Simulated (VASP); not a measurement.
**From VASP inputs to the unnamed code: Ba2HN (strained measured structure)**

INCAR

```
ENCUT = 520
LREAL = .FALSE.
LASPH = .TRUE.
NELM = 120
IBRION = -1
EDIFF = 1E-7
NBANDS = 21
LWAVE = .FALSE.
SIGMA = 0.02
GGA = PE
ISMEAR = -1
ISIF = 2
LCHARG = .FALSE.
NSW = 0
PREC = Accurate
```

KPOINTS

```
KPOINTS created by Atomic Simulation Environment
0
Gamma
8 8 8
0 0 0
```

KPOINTS_OPT

```
special points
10
Reciprocal
0.0000000000 0.0000000000 0.0000000000 1
0.5000000000 0.5000000000 0.5000000000 1
0.8146276081 0.1853723919 0.5000000000 1
0.5000000000 -0.1853723919 0.1853723919 1
0.5000000000 0.0000000000 0.0000000000 1
0.3426861959 -0.3426861959 0.0000000000 1
0.6573138041 0.0000000000 0.3426861959 1
0.5000000000 0.0000000000 0.5000000000 1
0.2552080000 0.5000000000 -0.2552080000 1
0.0000000000 0.5000000000 0.5000000000 1
```

POSCAR

```
Ba H  N
 1.0000000000000000
     1.9498828127783743    1.1257653668291523    7.0271063772026698
    -1.9498828127783743    1.1257653668291523    7.0271063772026698
     0.0000000000000000   -2.2515307337083050    7.0271063771946602
 Ba  H   N
   2   1   1
Cartesian
 -0.0000000000000000 -0.0000000000119581  5.0417282947198370
  0.0000000000000001 -0.0000000000380431 16.0395908368801656
  0.0000000000000000  0.0000000000000000 -0.0000000000000000
  0.0000000000000000 -0.0000000000250005 10.5406595658000004
```

VASP ran with the recommended PBE PAW datasets (26 valence electrons in the cell).

Translate these files to an unnamed-code input.



```yaml
crystal:
  lattice:
    - [1.9498828128, 1.1257653668, 7.0271063772]
    - [-1.9498828128, 1.1257653668, 7.0271063772]
    - [0.0, -2.2515307337, 7.0271063772]
  atoms:
    - { symbol: Ba, position: [0.2391562057, 0.2391562057, 0.2391562057] }
    - { symbol: Ba, position: [0.7608437943, 0.7608437943, 0.7608437943] }
    - { symbol: H, position: [0.0, 0.0, 0.0] }
    - { symbol: "N", position: [0.5, 0.5, 0.5] }
kpoints:
  mp_grid: { grid: [8, 8, 8] }
  band_path:
    path:
      - [0.0, 0.0, 0.0]
      - [0.5, 0.5, 0.5]
      - [0.8146276081, 0.1853723919, 0.5]
      - [0.5, -0.1853723919, 0.1853723919]
      - [0.5, 0.0, 0.0]
      - [0.3426861959, -0.3426861959, 0.0]
      - [0.6573138041, 0.0, 0.3426861959]
      - [0.5, 0.0, 0.5]
      - [0.255208, 0.5, -0.255208]
      - [0.0, 0.5, 0.5]
    npoints: 1
hamiltonian:
  xc: pbe
scf:
  occupations: { method: fermi_dirac, width: 0.02 }
  n_extra_bands: 5
output:
  forces: true
  stress: true
  eigenvalues: true
```

Other inputs would serve too.

```json
{"": "gap between bands v and c", "VASP": "0.98 eV", "unnamed code": "1.03 eV"}
{"": "least direct gap", "VASP": "1.31 eV", "unnamed code": "1.32 eV"}
{"": "pressure", "VASP": "3.4 GPa", "unnamed code": "2.0 GPa"}
{"": "largest force", "VASP": "0.24 eV/Å", "unnamed code": "0.05 eV/Å"}
```

The two codes use different PAW datasets and cutoffs. VASP's cell holds 26 valence electrons and the unnamed code's 26. The unnamed code's stress includes a Pulay correction; VASP's doesn't.

The PBE single point behind this (4 atoms in its input) took 6.2 min of wall time on one MPI rank of Intel Xeon Platinum 8488C. The command was `mpirun -np 1 vasp_std`. The host was shared with other jobs.
